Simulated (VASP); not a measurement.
# ZrSiRu (P-62m) in VASP: single point with r2SCAN

Aim: the single point of ZrSiRu with r2SCAN.

All numbers are computed with VASP 6.6.1; they aren't measurements. Logs are shortened: lines on timing, memory, paths and dates and some standing lists are left out, and cuts for length are marked.

## (1) The cell of the first run

The structure is hexagonal, space group P-62m (No. 189). The conventional cell has a = 6.675 Å, b = 6.675 Å, c = 3.701 Å, α = 90.00°, β = 90.00°, γ = 120.00°. Within 4.0 Å of Zr (site symmetry m2m) lie 6 Si at 2.73 to 3.91 Å and 6 Ru at 2.93 to 3.04 Å and 6 Zr at 3.48 to 3.70 Å. Si (site symmetry -62m) has 6 Ru at 2.47 Å and 3 Zr at 2.77 Å within 3.3 Å. Si (site symmetry -6) has 3 Ru at 2.57 Å and 6 Zr at 2.73 Å within 3.4 Å. Within 3.3 Å of Ru (site symmetry m2m) lie 4 Si at 2.47 to 2.57 Å and 2 Ru at 2.82 Å and 6 Zr at 2.93 to 3.04 Å.

## (2) Single point, r2SCAN

POSCAR reads:

```
ZrSiRu
1.0
    6.6754265803      0.0000000000      0.0000000000
   -3.3377132901      5.7810889997      0.0000000000
    0.0000000000      0.0000000000      3.7013157928
Zr Si Ru
3 3 3
Direct
    0.5854380034      0.0000000000      0.5000000000
    0.4145619966      0.4145619966      0.5000000000
    0.0000000000      0.5854380034      0.5000000000
    0.0000000000      0.0000000000      0.5000000000
    0.3333333333      0.6666666667      0.0000000000
    0.6666666667      0.3333333333      0.0000000000
    0.2442292056      0.0000000000      0.0000000000
    0.7557707944      0.7557707944      0.0000000000
    0.0000000000      0.2442292056      0.0000000000
```

INCAR.step1 reads:

```
ALGO     = Normal         # electronic algorithm
EDIFF    = 1E-4           # SCF threshold, eV
ENCUT    = 520            # plane-wave cutoff, eV
GGA      = PE             # functional
ISMEAR   = 0              # smearing method
LASPH    = True           # aspherical terms in the spheres
LCHARG   = False          # write CHGCAR
LREAL    = False          # projectors in reciprocal space
LWAVE    = True           # write WAVECAR
NBANDS   = 55             # bands
NELM     = 80             # most SCF steps
PREC     = Accurate       # precision mode
SIGMA    = 0.1            # smearing width, eV
```

INCAR.step2 reads:

```
ALGO     = Normal         # electronic algorithm
EDIFF    = 1E-7           # SCF threshold, eV
ENCUT    = 520            # plane-wave cutoff, eV
ISIF     = 2              # what is computed and relaxed
ISMEAR   = 0              # smearing method
ISTART   = 1            
LASPH    = True           # aspherical terms in the spheres
LCHARG   = False          # write CHGCAR
LMIXTAU  = True         
LREAL    = False          # projectors in reciprocal space
LWAVE    = False          # write WAVECAR
METAGGA  = R2SCAN         # meta-GGA
NBANDS   = 55             # bands
NELM     = 80             # most SCF steps
PREC     = Accurate       # precision mode
SIGMA    = 0.1            # smearing width, eV
```

KPOINTS reads:

```
k-points
0
Gamma
  6 6 10
```

Potentials or basis: VASP PAW PBE potentials, release 64 (Zr_sv, Si, Ru_pv).

The run is started by

```console
cat potpaw_PBE.64/Zr_sv/POTCAR potpaw_PBE.64/Si/POTCAR potpaw_PBE.64/Ru_pv/POTCAR > POTCAR
cp INCAR.step1 INCAR
mpirun -np 1 vasp_std > vasp.out
cp INCAR.step2 INCAR
mpirun -np 1 vasp_std > vasp.out
```

OUTCAR:

```text
EDIFF = 1E-7
   ENCUT = 520
   ISIF = 2
   ISMEAR = 0
   ISTART = 1
   LASPH = True
   LREAL = False
   METAGGA = R2SCAN
   NELM = 80
   PREC = Accurate

 ion  position               nearest neighbor table
   1  0.585  0.000  0.500-   6 2.73   6 2.73   5 2.73   5 2.73   4 2.77   7 2.93   7 2.93   8 3.04
                             8 3.04   9 3.04   9 3.04   2 3.48   2 3.48   3 3.48   3 3.48
   2  0.415  0.415  0.500-   6 2.73   6 2.73   5 2.73   5 2.73   4 2.77   8 2.93   8 2.93   9 3.04
                             9 3.04   7 3.04   7 3.04   3 3.48   1 3.48   3 3.48   1 3.48
   3  0.000  0.585  0.500-   5 2.73   5 2.73   6 2.73   6 2.73   4 2.77   9 2.93   9 2.93   8 3.04
                             8 3.04   7 3.04   7 3.04   2 3.48   2 3.48   1 3.48   1 3.48
   4  0.000  0.000  0.500-   7 2.47   7 2.47   9 2.47   9 2.47   8 2.47   8 2.47   1 2.77   3 2.77
                             2 2.77
   5  0.333  0.667  0.000-   7 2.57   9 2.57   8 2.57   3 2.73   3 2.73   1 2.73   1 2.73   2 2.73
                             2 2.73
   6  0.667  0.333  0.000-   9 2.57   7 2.57   8 2.57   1 2.73   1 2.73   3 2.73   3 2.73   2 2.73
                             2 2.73
   7  0.244  0.000  0.000-   4 2.47   4 2.47   5 2.57   6 2.57   9 2.82   8 2.82   1 2.93   1 2.93
                             2 3.04   2 3.04   3 3.04   3 3.04
   8  0.756  0.756  0.000-   4 2.47   4 2.47   5 2.57   6 2.57   7 2.82   9 2.82   2 2.93   2 2.93
                             3 3.04   3 3.04   1 3.04   1 3.04
   9  0.000  0.244  0.000-   4 2.47   4 2.47   6 2.57   5 2.57   7 2.82   8 2.82   3 2.93   3 2.93
                             2 3.04   2 3.04   1 3.04   1 3.04

  LATTYP: Found a hexagonal cell.
 ALAT       =     6.6754265803
 C/A-ratio  =     0.5544688041

  Lattice vectors:

 A1 = (   6.6754265803,   0.0000000000,   0.0000000000)
 A2 = (  -3.3377132901,   5.7810889997,   0.0000000000)
 A3 = (   0.0000000000,   0.0000000000,   3.7013157928)

Analysis of symmetry for initial positions (statically):
=====================================================================
 Subroutine PRICEL returns:
 Original cell was already a primitive cell.

 Routine SETGRP: Setting up the symmetry group for a
 hexagonal supercell.

 Subroutine GETGRP returns: Found 12 space group operations
 (whereof 12 operations were pure point group operations)
 out of a pool of 24 trial point group operations.

The static configuration has the point symmetry D_3h.

Analysis of symmetry for dynamics (positions and initial velocities):
=====================================================================
 Subroutine PRICEL returns:
 Original cell was already a primitive cell.

 Routine SETGRP: Setting up the symmetry group for a
 hexagonal supercell.

 Subroutine GETGRP returns: Found 12 space group operations
 (whereof 12 operations were pure point group operations)
 out of a pool of 24 trial point group operations.

The dynamic configuration has the point symmetry D_3h.

 Subroutine INISYM returns: Found 12 space group operations
 (whereof 12 operations are pure point group operations),
 and found     1 'primitive' translations

----------------------------------------------------------------------------------------

                                     Primitive cell

  volume of cell :     142.8383

  direct lattice vectors                    reciprocal lattice vectors
     6.675426580  0.000000000  0.000000000     0.149803161  0.086488895  0.000000000
    -3.337713290  5.781089000  0.000000000     0.000000000  0.172977790  0.000000000
     0.000000000  0.000000000  3.701315793     0.000000000  0.000000000  0.270174191

  length of vectors
     6.675426580  6.675426580  3.701315793     0.172977790  0.172977790  0.270174191

  position of ions in fractional coordinates (direct lattice)
     0.585438003  0.000000000  0.500000000
     0.414561997  0.414561997  0.500000000
     0.000000000  0.585438003  0.500000000
     0.000000000  0.000000000  0.500000000
     0.333333333  0.666666667  0.000000000
     0.666666667  0.333333333  0.000000000
     0.244229206  0.000000000  0.000000000
     0.755770794  0.755770794  0.000000000
     0.000000000  0.244229206  0.000000000

  ion indices of the primitive-cell ions
   primitive index   ion index
                 1           1
                 2           2
                 3           3
                 4           4
                 5           5
                 6           6
                 7           7
                 8           8
                 9           9

----------------------------------------------------------------------------------------

 KPOINTS: k-points

Automatic generation of k-mesh.
 Grid dimensions read from file:
 generate k-points for:    6    6   10

 Generating k-lattice:

  Cartesian coordinates                     Fractional coordinates (reciprocal lattice)
     0.024967193  0.014414816  0.000000000     0.166666667  0.000000000  0.000000000
     0.000000000  0.028829632  0.000000000     0.000000000  0.166666667  0.000000000
     0.000000000  0.000000000  0.027017419     0.000000000  0.000000000  0.100000000

  Length of vectors
     0.028829632  0.028829632  0.027017419

  Shift w.r.t. Gamma in fractional coordinates (k-lattice)
     0.000000000  0.000000000  0.000000000

 Subroutine IBZKPT returns following result:
 ===========================================

 Found     42 irreducible k-points:

 Following reciprocal coordinates:
            Coordinates               Weight
  0.000000  0.000000  0.000000      1.000000
  0.166667  0.000000  0.000000      6.000000
  0.333333  0.000000  0.000000      6.000000
  0.500000  0.000000  0.000000      3.000000
  0.166667  0.166667  0.000000      6.000000
  0.333333  0.166667  0.000000     12.000000
[... 16 lines left out ...]
  0.166667  0.000000  0.300000     12.000000
  0.333333  0.000000  0.300000     12.000000
 [... further k-points ...]
   k-points           NKPTS =     42   k-points in BZ     NKDIM =     42   number of bands    NBANDS=     55
   number of dos      NEDOS =    301   number of ions     NIONS =      9
   total plane-waves  NPLWV =  70000
   dimension x,y,z NGX =    50 NGY =   50 NGZ =   28
   dimension x,y,z NGXF=   100 NGYF=  100 NGZF=   56
   ions per type =               3   3   3
   NGX,Y,Z   is equivalent  to a cutoff of  12.45, 12.45, 12.58 a.u.
   NGXF,Y,Z  is equivalent  to a cutoff of  24.90, 24.90, 25.15 a.u.
 SYSTEM =  unknown system
   PREC   = accura    normal or accurate (medium, high low for compatibility)
   ISTART =      1    job   : 0-new  1-cont  2-samecut
   ICHARG =      0    charge: 1-file 2-atom 10-const
   ISPIN  =      1    spin polarized calculation?
   LNONCOLLINEAR =      F non collinear calculations
   LSORBIT =      F    spin-orbit coupling
   LASPH  =      T    aspherical Exc in radial PAW
   ENCUT  =  520.0 eV  38.22 Ry    6.18 a.u.  12.41 12.41  6.88*2*pi/ulx,y,z
   NELM   =     80;   NELMIN=  2; NELMDL=  0     # of ELM steps
   EDIFF  = 0.1E-06   stopping-criterion for ELM
   LREAL  =      F    real-space projection
   EDIFFG = 0.1E-05   stopping-criterion for IOM
   NSW    =      0    number of steps for IOM
   IBRION =     -1    ionic relax: 0-MD 1-quasi-New 2-CG
   NFREE  =      0    steps in history (QN), initial steepest desc. (CG)
   ISIF   =      2    stress and relaxation
   ISYM   =      2    0-nonsym 1-usesym 2-fastsym
   POTIM  = 0.5000    time-step for ionic-motion
   TEBEG  =    0.0;   TEEND  =   0.0 temperature during run
   PSTRESS=    0.0 pullay stress
   NELECT =      90.0000    total number of electrons
   NUPDOWN=      -1.0000    fix difference up-down
   EMIN   =  10.00;   EMAX   =-10.00  energy-range for DOS
   EFERMI =   0.00;   METHOD = LEGACY
   ISMEAR =     0;   SIGMA  =   0.10  broadening in eV -4-tet -1-fermi 0-gaus
   EFERMI_NEDOS =   21; number of points for ismear=-14 and -15
   IALGO  =     38    algorithm
   IMIX   =      4    mixing-type and parameters
     AMIX     =   0.40;   BMIX     =  1.00
     AMIX_MAG =   1.60;   BMIX_MAG =  1.00
  volume/ion in A,a.u.               =      15.87       107.10
  Fermi-wavevector in a.u.,A,eV,Ry     =   1.403484  2.652200 26.800303  1.969767
  Thomas-Fermi vector in A             =   2.526141
   LORBIT       =      0    0 simple, 1 ext, 2 COOP (PROOUT), +10 PAW based schemes
   METAGGA = R2SCAN    functional components
   LHFCALC =     F    Hartree Fock is set to
   AEXX    =    0.0000 exact exchange contribution
   IVDW    =     0    specifies the selected vdW correction
   LEPSILON=     F    determine dielectric tensor
   LRPA    =     F    only Hartree local field effects (RPA)
 non-spin polarized calculation
 Gauss-broadening in eV      SIGMA  =   0.10
  energy-cutoff  :      520.00
  volume of cell :      142.84
 maximum number of plane-waves:      3886
 NGX is ok and might be reduce to    50
   NGX = 25   NGY = 25   NGZ = 13

 number of electron      89.9999991 magnetization

 Free energy of the ion-electron system (eV)
  ---------------------------------------------------
  ext. energy  EPLUGINS =         0.00000000
  ---------------------------------------------------
  free energy    TOTEN  =      -179.81264694 eV

  energy without entropy =     -179.78470738  energy(sigma->0) =     -179.79867716

 E-fermi :  10.9921     XC(G=0): -13.2649

 val. band max:       10.9877246032   @ k =   0.3333   0.1667   0.4000
 cond. band min:      10.9946081248   @ k =   0.0000   0.0000   0.4000
 fundamental gap:      0.0068835216
 Fermi energy:        10.9921079101

 k-point     1 :       0.0000    0.0000    0.0000
  band No.  band energies     occupation
      1     -39.5835      2.00000
      2     -39.5550      2.00000
      3     -39.5550      2.00000
      4     -33.1320      2.00000
      5     -32.9573      2.00000
      6     -32.9573      2.00000
[... 47 lines left out ...]
     54      13.7017      0.00000
[... 1333 lines left out ...]
     54      13.7163      0.00000
     55      14.4000      0.00000

 [... further k-points ...]

------------------------ aborting loop because EDIFF is reached ----------------------------------------

  FORCE on cell =-STRESS in cart. coord.  units (eV):
  Direction    XX          YY          ZZ          XY          YZ          ZX
  --------------------------------------------------------------------------------------
  -------------------------------------------------------------------------------------
  Total        0.2058465      0.2058465      0.2014939      0.0000000     -0.0000000      0.0000000
  in kB        2.3089224      2.3089224      2.2601000      0.0000000     -0.0000000      0.0000000
  external PRESSURE =       2.2926483 kB  Pullay stress =       0.0000000 kB

 VOLUME and BASIS-vectors are now :
 -----------------------------------------------------------------------------
  energy-cutoff  :      520.00
  volume of cell :      142.84
      direct lattice vectors                 reciprocal lattice vectors
     6.675426580  0.000000000  0.000000000     0.149803161  0.086488895  0.000000000
    -3.337713290  5.781089000  0.000000000     0.000000000  0.172977790  0.000000000
     0.000000000  0.000000000  3.701315793     0.000000000  0.000000000  0.270174191

 POSITION                                       TOTAL-FORCE (eV/Angst)
 -----------------------------------------------------------------------------------
      3.90805      0.00000      1.85066        -0.001899      0.000000     -0.000000
      1.38369      2.39662      1.85066         0.000950      0.001645      0.000000
     -1.95402      3.38447      1.85066         0.000950     -0.001645      0.000000
      0.00000      0.00000      1.85066         0.000000      0.000000      0.000000
     -0.00000      3.85406      0.00000         0.000000      0.000000      0.000000
      3.33771      1.92703      0.00000         0.000000      0.000000      0.000000
      1.63033      0.00000      0.00000         0.029269      0.000000     -0.000000
      2.52255      4.36918      0.00000        -0.014634     -0.025348      0.000000
     -0.81517      1.41191      0.00000        -0.014634      0.025348      0.000000
 -----------------------------------------------------------------------------------
    total drift:                               -0.000017     -0.000030     -0.000000

  FREE ENERGIE OF THE ION-ELECTRON SYSTEM (eV)
  ---------------------------------------------------
  free  energy   TOTEN  =      -179.8126469437 eV

  energy  without entropy=     -179.7847073819  energy(sigma->0) =     -179.79867716
```

It took 23 min on 1 thread of Intel Xeon (Emerald Rapids), shared host; peak memory 0.45 GiB.

What came out:

```
Free energy            : -179.8126 eV
Pressure               : 0.2 GPa
Largest force          : 0.029 eV/Å
Band gap on the k mesh : zero (bands 45 and 46 overlap by 1.44 eV)
```

Forces in eV/Å, atoms in the order of the input:
```
Zr  -0.002  0.000  0.000
Zr   0.001  0.002  0.000
Zr   0.001 -0.002  0.000
Si   0.000  0.000  0.000
Si   0.000  0.000  0.000
Si   0.000  0.000  0.000
Ru   0.029  0.000  0.000
Ru  -0.015 -0.025  0.000
Ru  -0.015  0.025  0.000
```

Caveat: the PAW data sets were made with another functional, which shifts forces and pressure a little.
